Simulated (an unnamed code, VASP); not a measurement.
# Cross-check of ZnTePbO between VASP and the unnamed code, part 2 of 2

Aim: how closely do two programs agree when they are given the same cell, functional and k mesh? The cell is invented: As first built, before any earlier steps moved the atoms: it takes the ZnCdTe2 structure with some of its atoms replaced by other elements, volume scaled by an estimate. It may not be a known or stable phase. The cell comes out of the VASP series on this material, whose earlier steps may have relaxed, scaled or displaced it; both programs get it as it stands.

VASP 6.6.1 and the unnamed code.

So far: Set-up; VASP: band structure, BLYP.

## Step 3: unnamed code: band structure, BLYP

Level of this step: the unnamed code beside VASP: Kohn-Sham DFT, plane waves, BLYP (unnamed code).

The unnamed code runs on its default PAW (the set named soft_2) files.

The same cell, functional (in two slightly different forms), mesh and smearing now go to the unnamed code, which takes its cutoff from its data sets.

Contents of input.yaml:

```yaml
crystal:
  lattice:
    - [2.1688472546, 1.252184563, 6.767036444]
    - [-2.1688472546, 1.252184563, 6.767036444]
    - [0.0, -2.5043691261, 6.767036444]
  atoms:
    - { symbol: Pb, position: [0.0243430258, 0.0243430258, 0.0243430258] }
    - { symbol: Te, position: [0.8641109757, 0.8641109757, 0.8641109757] }
    - { symbol: Zn, position: [0.4802215922, 0.4802215922, 0.4802215922] }
    - { symbol: O, position: [0.3813244062, 0.3813244062, 0.3813244062] }
hamiltonian:
  xc: blyp
  pseudopotentials: { kind: paw }
kpoints:
  mp_grid: { grid: [6, 6, 6] }
  band_path:
    path:
      - [0.0, 0.0, 0.0]
      - [0.13333, 0.0, 0.0]
      - [0.3, 0.0, 0.0]
      - [0.46667, 0.0, 0.0]
      - [0.5, 0.0379, -0.0379]
      - [0.5, 0.10106, -0.10106]
      - [0.5, 0.16423, -0.16423]
      - [0.76911, 0.5, 0.23089]
      - [0.6656, 0.5, 0.3344]
      - [0.5621, 0.5, 0.4379]
      - [0.46667, 0.46667, 0.46667]
      - [0.3, 0.3, 0.3]
      - [0.13333, 0.13333, 0.13333]
      - [0.0, 0.0, 0.0]
      - [0.11492, 0.0, -0.11492]
      - [0.20685, 0.0, -0.20685]
      - [0.32176, 0.0, -0.32176]
      - [0.6242, 0.3758, 0.0]
      - [0.57245, 0.42755, 0.0]
      - [0.5207, 0.4793, 0.0]
      - [0.5207, 0.5207, 0.02527]
      - [0.57245, 0.57245, 0.08843]
      - [0.6242, 0.6242, 0.15159]
      - [0.6449, 0.6449, 0.21019]
      - [0.59315, 0.59315, 0.3137]
      - [0.5414, 0.5414, 0.4172]
      - [0.5, 0.0, 0.0]
      - [0.6035, 0.11492, 0.11492]
      - [0.707, 0.22983, 0.22983]
      - [0.81051, 0.34475, 0.34475]
    npoints: 1
scf:
  occupations: { method: fermi_dirac, width: 0.05 }
  n_extra_bands: 8
output:
  forces: true
  stress: true
  eigenvalues: true
  write_density: true
  write_potential: true
  elf: true
  volumetric_format: npy
```

Command:

```
dft run input.yaml --threads 2 --pin off --max-ram 4608MiB --backend cpu --events-out ev --progress --plain --runs-dir out
```

Numbers of over 12 decimals in the logs are rounded to 6 here.

The program printed:

```text
basis.fft_grid_basis auto: the FFT boxes are laid along the combinations [[1, -1, 0], [0, 1, 0], [0, -1, 1]] of the cell's own vectors, 4.338, 7.216 and 4.338 Å long. The dense box has 30×50×30 points. Along the cell's own vectors, as sized, it would have 50×50×50, 2.78 times as many. Of the 6 symmetry operations that the crystal satisfies within crystal.symmetry.tolerance (time reversal apart; of a slab, those that  [...]
scf.n_extra_bands = 8 over 24 filled bands (N_el = 48.0): the run solves 32 bands
Engine: dft, aarch64-unknown-linux-gnu
Pseudopotentials: kind: paw
Pseudopotential: Pb, paw, valence charge 14, recommended cutoff 420 eV (normal), Pb.paw
Pseudopotential: Te, paw, valence charge 16, recommended cutoff 420 eV (normal), Te.paw
Pseudopotential: Zn, paw, valence charge 12, recommended cutoff 420 eV (normal), Zn.paw
Pseudopotential: O, paw, valence charge 6, recommended cutoff 420 eV (normal), O.paw
Functional definition: BLYP
  parameter beta = 0.0042
  parameter a = 0.04918
  parameter b = 0.132
  parameter c = 0.2533
  parameter d = 0.349
  exchange = b88_x(beta = beta)
  correlation = lyp_c(a = a, b = b, c = c, d = d)
Crystal: 4 atoms, lattice volume = 110.267 Å³
Basis set: ecut = 420 eV, 2153 PW (Γ), FFT grids on a1−a2, a2, −a2+a3, exchange–correlation on 60×100×60 points (8 copies of the dense FFT grid, shifted against one another)
Bands: 32, of which v1, the nominal top of the filled ones, is band 24 counted from 1 (23 counted from 0)
Symmetry: 6 space group operations
Space group: R3m (ITA 160), of the structure as read, at distance tolerance 4.8e-5 Å
k-points: 32 of 216 (time reversal used)
Non-local potential: Pb, projectors of the file, l = 0: 2, l = 1: 2, l = 2: 2, l = 3: 2
Non-local potential: Te, projectors of the file, l = 0: 2, l = 1: 2, l = 2: 2, l = 3: 2
Non-local potential: Zn, projectors of the file, l = 0: 2, l = 1: 2, l = 2: 3, l = 3: 1
Non-local potential: O, projectors of the file, l = 0: 2, l = 1: 2, l = 2: 1
PAW form: soft (Blöchl's): semilocal exchange-correlation on the pseudo side does not see the compensation charge
PAW frozen core: Pb, regenerated for the run's functional, and the local potential with it (the file was generated under x = pbe(κ = 0.804, μ = 0.219515), c = pbe(β = 0.066725))
PAW frozen core: Te, regenerated for the run's functional, and the local potential with it (the file was generated under x = pbe(κ = 0.804, μ = 0.219515), c = pbe(β = 0.066725))
PAW frozen core: Zn, regenerated for the run's functional, and the local potential with it (the file was generated under x = pbe(κ = 0.804, μ = 0.219515), c = pbe(β = 0.066725))
PAW frozen core: O, regenerated for the run's functional, and the local potential with it (the file was generated under x = pbe(κ = 0.804, μ = 0.219515), c = pbe(β = 0.066725))
PAW one-centre angular grid: Pb, 590 points (default); XC on 64 Gauss nodes
PAW one-centre angular grid: Te, 590 points (default); XC on 64 Gauss nodes
PAW one-centre angular grid: Zn, 590 points (default); XC on 64 Gauss nodes
PAW one-centre angular grid: O, 110 points (default); XC on 64 Gauss nodes
Initial density: superposition of atomic densities (neutral atoms: chi_scale 0, normalization atom), corrected by the library's trained network
Initial wavefunctions: pseudopotential atomic-orbital guess
Functional: x = b88, c = lyp
SCF iter   1: F=—  HF=-22830.478174 eV  |F-HF|=—  |Δ(HF+E_count)|=         —  Δρ=1.10e-2  dr2=1.25e-1  ethr=1.77e-3  ⟨swp⟩=7.4  Hψ=5280  notcnv=0  defer=12
preconditioner: auto → Resta (q_TF=auto, 2.375 Å⁻¹)  ε∞=3.5  [insulator: Δε(μ)=1.443 eV  Ē_g=13.695 eV  σ=0.050 eV  W_gap=1.00  n_scr=28 (ndim 8)  ℏωp=21.8 eV  f_vac=0.125  D(μ)=0.00/eV (n_scr^D=0)  ε∞_Penn≈3.5]
SCF iter   2: F=—  HF=-22830.464847 eV  |F-HF|=—  |Δ(HF+E_count)|=   1.33e-2  Δρ=7.69e-3  dr2=6.31e-2  ethr=2.61e-4  ⟨swp⟩=2.6  Hψ=2094  notcnv=0  defer=70
SCF iter   3: F=—  HF=-22830.454594 eV  |F-HF|=—  |Δ(HF+E_count)|=   1.03e-2  Δρ=1.84e-3  dr2=3.36e-3  ethr=1.31e-4  ⟨swp⟩=2.0  Hψ=1326  notcnv=0  defer=70
SCF iter   4: F=—  HF=-22830.454259 eV  |F-HF|=—  |Δ(HF+E_count)|=   3.35e-4  Δρ=3.91e-4  dr2=2.76e-4  ethr=7.00e-6  ⟨swp⟩=2.5  Hψ=1854  notcnv=0  defer=70
SCF iter   5: F=—  HF=-22830.454254 eV  |F-HF|=—  |Δ(HF+E_count)|=   5.23e-6  Δρ=1.19e-4  dr2=2.34e-5  ethr=5.74e-7  ⟨swp⟩=2.0  Hψ=1370  notcnv=0  defer=70
SCF iter   6: F=—  HF=-22830.454290 eV  |F-HF|=—  |Δ(HF+E_count)|=   3.67e-5  Δρ=7.91e-5  dr2=4.50e-6  ethr=4.88e-8  ⟨swp⟩=2.0  Hψ=1370  notcnv=0  defer=70
SCF iter   7: F=—  HF=-22830.454290 eV  |F-HF|=—  |Δ(HF+E_count)|=   1.04e-7  Δρ=3.73e-5  dr2=1.06e-6  ethr=9.38e-9  ⟨swp⟩=2.0  Hψ=1326  notcnv=0  defer=70
SCF iter   8: F=—  HF=-22830.454290 eV  |F-HF|=—  |Δ(HF+E_count)|=  3.27e-11  Δρ=1.32e-5  dr2=1.56e-7  ethr=2.22e-9  ⟨swp⟩=2.0  Hψ=1309  notcnv=0  defer=70
SCF iter   9: F=-22830.454290 eV  HF=-22830.454290 eV  |F-HF|=3.56e-9  |Δ(HF+E_count)|=   1.56e-7  Δρ=3.99e-6  dr2=1.54e-8  ethr=2.08e-10  ⟨swp⟩=14.8  Hψ=8232  notcnv=0
SCF 1 converged in 9 iterations: F = -22830.454290 eV  dr2 = 1.54e-8
  greatest PAW one-centre occupation: 0.999 electrons in one spin orbital (limit 2), on the Te atom at site 1 (counted from 0), in its partial waves of l = 2
NSCF: frozen V_eff on 30 k-points
SCF converged after 9 iterations
Free energy (F): -22830.454290 eV
Harris-Foulkes:  -22830.454290 eV  (|F-HF|=3.56e-9)
Internal energy: -22830.454290 eV  (E = F + TS)
E sigma→0 (E₀):  -22830.454290 eV
Entropy (-TS):   -0.000000 eV (-0.000 meV/atom)
Fermi energy:    7.232968 eV
--- Per-component energies (eV) ---
  E_band       = -370.574765
  E_kinetic    = 770.918086
  E_local      = -5243.654229  (includes V_loc(G=0)·N_el)
  E_nonlocal   = 696.124351
  E_hartree    = 2458.667923
  E_xc         = -549.126427
  E_vxc        = -373.386005  (∫ρ·V_xc dr)
  E_paw        = -17114.422998  (= ΣΔE_a)
  E_vpaw       = -1137.912051  (= ΣTr[D̂ρ^β])
  E_aug_tail   = 0.001842  (compensation charges beyond the density's cutoff)
  E_ewald      = -3848.757998
  E_core_change = -0.204840  (= ΣΔE_core)
  E_smearing   = -0.000000  (= −TS)
  E_closure    = 0.000000  (closes the sum)
  Σ components = -22830.454290   (vs F -22830.454290, Δ=0.00e0)
--- Forces (eV/Å), atoms counted from 1 ---
  atom   1  Pb     0.00000000    -0.00000000     0.00876233
  atom   2  Te     0.00000000     0.00000000    -0.00789075
  atom   3  Zn     0.00000000     0.00000000    -0.05141886
  atom   4  O      0.00000000    -0.00000000     0.05059431
  max |Σ_I F_I| component: 4.70e-5 eV/Å
--- Stress (GPa, compression-positive) ---
       -0.133744       0.000000       0.000000
        0.000000      -0.133744       0.000000
       -0.000000       0.000000      -0.252440
  P = ⅓ Tr σ = -0.1733 GPa (-1.733 kbar)
--- Band table (eV; the first three rows and the last of 32) ---
  k-point 0: bands = [... 20 lower, 4.0826, 5.3832, 6.5306, 6.5306, 8.6669, 10.1656, 10.5068, 10.5068, ... 4 higher]
  k-point 1: bands = [... 20 lower, 4.1743, 5.2278, 5.4264, 6.2227, 9.4228, 9.7722, 10.2519, 10.6815, ... 4 higher]
  k-point 2: bands = [... 20 lower, 3.6734, 4.5025, 5.6078, 5.7213, 8.7119, 9.5604, 10.0419, 10.9858, ... 4 higher]
  k-point 31: bands = [... 20 lower, 4.1035, 5.2972, 6.4502, 6.4502, 8.2107, 9.1631, 10.6882, 10.6882, ... 4 higher]
```

The job ended after 9.5 s (2 threads of Arm Neoverse V2, shared host; peak memory 0.43 GiB; 19 s of CPU time).

## Step 4: Side by side

Known differences besides the PAW data sets themselves: the data sets hold 48 valence electrons in the unnamed code (default PAW (the set named soft_2) files) and 38 in VASP; the cutoff is 420 eV in the unnamed code and 520 eV in VASP; the unnamed code makes its cores anew for this functional, VASP keeps those of its PBE data sets; VASP leaves aspherical gradient terms in its spheres out (LASPH is not set), the unnamed code keeps them; VASP's log shows a relativistic correction to its local exchange, the unnamed code's none. Total energies have different zeros and are not compared.

The two programs side by side:

```
                     quantity  unnamed  VASP  difference
               pressure (GPa)   -0.17  -0.01       -0.16
gap over the path points (eV)   1.363  1.365      -0.002
```

Levels at points of the path, from each program's valence-band top (eV; 4 filled, then empty):

```
k (reciprocal lattice)                                 unnamed                                    VASP
     0.000 0.000 0.000    -2.45 -1.15 0.00 0.00 2.14 3.63 3.98    -2.44 -1.15 0.00 0.00 2.16 3.65 3.98
     0.133 0.000 0.000  -2.36 -1.22 -0.88 -0.21 2.88 3.28 3.76  -2.35 -1.22 -0.88 -0.21 2.90 3.28 3.77
     0.300 0.000 0.000  -2.81 -1.91 -1.01 -0.72 2.30 3.08 3.60  -2.81 -1.91 -1.01 -0.73 2.30 3.08 3.61
     0.467 0.000 0.000  -2.79 -2.53 -1.01 -0.64 1.92 2.95 3.16  -2.79 -2.53 -1.02 -0.63 1.92 2.94 3.16
    0.500 0.038 -0.038  -2.62 -2.58 -1.17 -0.59 1.97 3.08 3.20  -2.62 -2.58 -1.17 -0.57 1.97 3.08 3.20
    0.500 0.101 -0.101  -2.66 -2.33 -1.59 -0.46 2.33 2.88 3.18  -2.67 -2.33 -1.59 -0.44 2.34 2.88 3.18
    0.500 0.164 -0.164  -2.65 -2.23 -1.62 -0.43 2.17 2.71 3.15  -2.66 -2.23 -1.62 -0.42 2.18 2.72 3.15
     0.769 0.500 0.231  -2.38 -2.17 -1.49 -0.55 1.68 2.56 3.85  -2.38 -2.17 -1.50 -0.54 1.68 2.56 3.85
     0.666 0.500 0.334  -2.30 -1.78 -1.03 -0.77 1.66 2.67 4.01  -2.30 -1.79 -1.03 -0.76 1.66 2.68 4.02
     0.562 0.500 0.438  -2.41 -1.16 -0.67 -0.21 1.75 3.08 3.72  -2.41 -1.15 -0.67 -0.21 1.76 3.09 3.73
```

At this near-relaxed geometry the largest component of a force difference is 54 meV/Å. Among the levels compared (up to four filled and three empty ones at each point), filled levels agree within 15 meV and empty ones within 23 meV. The unnamed code's pressure holds a Pulay correction of 0.17 GPa; VASP's holds none.

## Step 5: Further runs

The difference is large enough to ask for its cause, so further runs change the set-up of one program at a time, as the table lists.

```
                                        run  r.m.s. force difference (meV/Å)
                                   as above                               20
         cores kept as stored, as VASP does                               20
   unnamed's larger PAW set (cutoff 900 eV)                               18
norm-conserving potentials (cutoff 1240 eV)                               25
```

Wall times of the further runs, in the table's order: the unnamed code 8.4 s, the unnamed code 32 s and the unnamed code 63 s, on 2 threads of Arm Neoverse V2, shared host.

## Step 6: VASP: single point, BLYP

A single point gives forces, pressure and levels at one fixed geometry, so differences don't come from the geometry; what else differs is listed under the comparison.

Contents of INCAR:

```
SYSTEM = ZnTePbO
PREC = Accurate
ENCUT = 520
EDIFF = 1E-06
NELM = 100
ISMEAR = -5
SIGMA = 0.05
LREAL = .FALSE.
ALGO = Normal
GGA = B5
ALDAX = 1
AGGAX = 1
AGGAC = 1
ALDAC = 0
NBANDS = 33
LORBIT = 11
LWAVE = .FALSE.
LCHARG = .FALSE.
KPAR = 2
NEDOS = 2001
```

Contents of POSCAR:

```
ZnTePbO
1.0
    2.1688472546      1.2521845630      6.7670364440
   -2.1688472546      1.2521845630      6.7670364440
    0.0000000000     -2.5043691261      6.7670364440
Pb Te Zn O
1 1 1 1
Direct
    0.0243430258      0.0243430258      0.0243430258
    0.8641109757      0.8641109757      0.8641109757
    0.4802215922      0.4802215922      0.4802215922
    0.3813244062      0.3813244062      0.3813244062
```

Contents of KPOINTS:

```
Automatic mesh
0
Gamma
9 9 9
0 0 0
```

Potentials, in the order of the species: Pb_d, Te, Zn and O (PBE family, release 64).

Command:

```
mpirun -np 2 vasp_std
```

The program printed:

```text
[banner, memory and clock lines left out]
running    2 mpi-ranks, on    1 nodes
[...]
[... a notice as in an earlier step ...]

 LDA part: xc-table for (Slater(with rela. corr.)+VWN5), standard interpolation
 POSCAR, INCAR and KPOINTS ok, starting setup
[...]
entering main loop
       N       E                     dE             d eps       ncg     rms          rms(c)
DAV:   1     0.340626579267E+03    0.34063E+03   -0.16024E+04  5610   0.122E+03
DAV:   2     0.233561304637E+02   -0.31727E+03   -0.29652E+03  5683   0.327E+02
DAV:   3    -0.156864359210E+02   -0.39043E+02   -0.38291E+02  6825   0.121E+02
DAV:   4    -0.171610513745E+02   -0.14746E+01   -0.14709E+01  6635   0.247E+01
[...]
DAV:  14    -0.139252116871E+02   -0.27389E-05   -0.53799E-06  5861   0.156E-02    0.163E-02
DAV:  15    -0.139252078966E+02    0.37905E-05   -0.13609E-05  7927   0.300E-02    0.222E-03
DAV:  16    -0.139252080382E+02   -0.14164E-06   -0.19382E-06  5291   0.747E-03
   1 F= -.13925208E+02 E0= -.13925208E+02  d E =0.000000E+00
```

Hardware: 2 MPI ranks of Intel Xeon Platinum 8488C (Sapphire Rapids), shared host.

OUTCAR, selected parts (step 6):

```text
  Total       -0.0222604     -0.0222604      0.0031348      0.0000000     -0.0000000      0.0000000
  in kB       -0.3234413     -0.3234413      0.0455483      0.0000000     -0.0000000      0.0000000
  external PRESSURE =      -0.2004448 kB  Pullay stress =       0.0000000 kB

 POSITION                                       TOTAL-FORCE (eV/Angst)
 -----------------------------------------------------------------------------------
      0.00000     -0.00000      0.49419         0.000000     -0.000000      0.010639
      0.00000     -0.00000     17.54241         0.000000     -0.000000      0.002193
      0.00000     -0.00000      9.74903         0.000000      0.000000     -0.007943
      0.00000     -0.00000      7.74131         0.000000      0.000000     -0.004889
 -----------------------------------------------------------------------------------
    total drift:                               -0.000000     -0.000000      0.001712

  FREE ENERGIE OF THE ION-ELECTRON SYSTEM (eV)
  ---------------------------------------------------
  free  energy   TOTEN  =       -13.9252080382 eV

  energy  without entropy=      -13.9252080382  energy(sigma->0) =      -13.92520804

[... 1 part as in an earlier step ...]

[... 2 further parts left out ...]
[key lines of the parts left out:]
E-fermi :   3.3675
```

The run ends at a pressure of -0.02 GPa, with forces up to 0.011 eV/Å.

## Step 7: unnamed code: single point, BLYP

The same cell, functional (in two slightly different forms), mesh and smearing now go to the unnamed code, which takes its cutoff from its data sets.

The cell comes out of the VASP series on this material, whose earlier steps may have relaxed, scaled or displaced it; both programs get it as it stands.

input.yaml, the sections that differ from step 3:

```yaml
kpoints:
  mp_grid: { grid: [9, 9, 9] }
scf:
  occupations: { method: tetrahedron }
output:
  forces: true
  stress: true
  write_density: true
  write_potential: true
  elf: true
  volumetric_format: npy
# crystal, hamiltonian: as in step 3
```

Command:

```
dft run input.yaml --threads 2 --pin off --max-ram 4608MiB --backend cpu --events-out ev --progress --plain --runs-dir out
```

The program printed:

```text
Warning: output.forces, output.stress, relax.cell or npt_langevin: where a Kohn–Sham band that disperses or a degenerate level is filled in part under the method tetrahedron, the forces or the stress that this run publishes need not agree with its energy (scf.occupations.method in the input reference, under Limitations); prefer a smearing scheme for the forces or the stress
[...]
k-point 0: bands = [... 20 lower, 4.0834, 5.3829, 6.5279, 6.5279, 8.6662, 10.1650, 10.5073, 10.5073, ... 1 higher]
  k-point 1: bands = [... 20 lower, 4.1591, 5.3314, 5.8393, 6.3774, 9.2860, 9.8923, 10.3264, 10.5909, ... 1 higher]
  k-point 2: bands = [... 20 lower, 4.0484, 4.9325, 5.3721, 6.0431, 9.1758, 9.7566, 10.2407, 10.7877, ... 1 higher]
  k-point 84: bands = [... 20 lower, 4.1073, 5.3786, 5.8249, 6.3207, 8.2854, 9.6150, 10.2523, 10.7698, ... 1 higher]
[key lines of the parts left out:]
SCF converged after 7 iterations
Free energy (F): -22830.458534 eV
Fermi energy:    6.527894 eV
P = ⅓ Tr σ = -0.1845 GPa (-1.845 kbar)
```

Elapsed: 14 s, on 2 threads; peak memory 0.52 GiB; 28 s of CPU time.

The run ends at a pressure of -0.18 GPa, with forces up to 0.050 eV/Å.

## Step 8: Comparison

Compared:

```
              quantity  unnamed  VASP  difference
        pressure (GPa)   -0.18  -0.02       -0.16
gap on the k mesh (eV)   1.381  1.383      -0.002
```

At this near-relaxed geometry the largest component of a force difference is 54 meV/Å. The unnamed code's pressure holds a Pulay correction of 0.17 GPa; VASP's holds none.

## Step 9: Looking for the cause

The difference is large enough to ask for its cause, so further runs change the set-up of one program at a time, as the table lists.

```
                                    run  r.m.s. force difference (meV/Å)
                               as above                               20
     cores kept as stored, as VASP does                               20
The unnamed code's larger PAW set (cutoff 900 eV)                               18
```

Wall times of the further runs, in the table's order: the unnamed code 13 s and the unnamed code 55 s, on 2 threads of Arm Neoverse V2, shared host.

## Step 10: Summary of results

| Property | Result |
| --- | --- |
| r.m.s. force difference (band structure, BLYP) | 20 meV/Å |
| r.m.s. force difference (single point, BLYP) | 20 meV/Å |

What this shows: The r.m.s. force difference is 20 meV/Å (single point, BLYP), beyond the 12 meV/Å picked in this series as the mark of a large difference. For band structure, BLYP: no further run halves the r.m.s. force difference; only the unnamed code's side was varied, and the unnamed code's runs with other potentials lie closer to each other than to VASP, which for this quantity points to VASP's side; this was not tested here. For single point, BLYP: no further run halves the r.m.s. force difference; only the unnamed code's side was varied. 1 further run on this material is not shown. Differences of this kind measure data sets and numerical settings, not the functional's error against experiment.

[Lines on the potential files, build, host, timing and source positions are cut from VASP's logs without a mark.]

[Logs are printed without paths, hosts, clocks, repeated set-up lines and the standing remarks that a program may print on its own settings, such as how far it seeks lower states.]

[Hosts, paths, dates, database ids (printed as entryN), source tags and the programs' standing remarks are cut or masked in the printed files.]
